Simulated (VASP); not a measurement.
LuNiC2: equation of state with PBE

LuNiC2:

```
CELL_PARAMETERS angstrom
3.44770 0.00000 0.00000
0.00000 2.22836 2.95700
0.00000 -2.22836 2.95700
ATOMIC_POSITIONS crystal
Lu 0.00000 0.99823 0.99823
Ni 0.50000 0.38891 0.38891
C 0.50000 0.54479 0.85307
C 0.50000 0.85307 0.54479
```

The cell is a database's computed one.

```yaml
Program: VASP 6.6.1
Task: equation of state
Functional: PBE
Potentials_or_basis: VASP PAW PBE potentials, release 64 (Lu, Ni, C)
Cutoff: 520 eV
k_mesh: 8 × 8 × 8
Occupations: fermi-dirac, width 0.05 eV
Spin: collinear spin, ferromagnetic start
Starting_moments: "[0.0, 1.0, 0.0, 0.0] μB"
```

| Quantity | Value |
| --- | --- |
| Equilibrium volume | 11.64 Å³/atom |
| Bulk modulus at fixed shape and positions | 192 GPa |
| Pressure derivative of the bulk modulus | 4.3 |

Energy against volume, from the lowest point:
| volume (Å³/atom) | energy (meV/atom) |
| --- | --- |
| 10.677 | 55.84 |
| 10.905 | 31.42 |
| 11.132 | 14.46 |
| 11.359 | 4.20 |
| 11.586 | 0.00 |
| 11.813 | 1.26 |
| 12.040 | 7.45 |

All runs of the series together: 18 min on 1 thread of Intel(R) Xeon(R) 6975P-C (Granite Rapids), on a shared host.

Caveat: the cell was scaled at fixed shape and fractional positions, which overstates the stiffness of a crystal with free parameters, most of all of layers and chains.
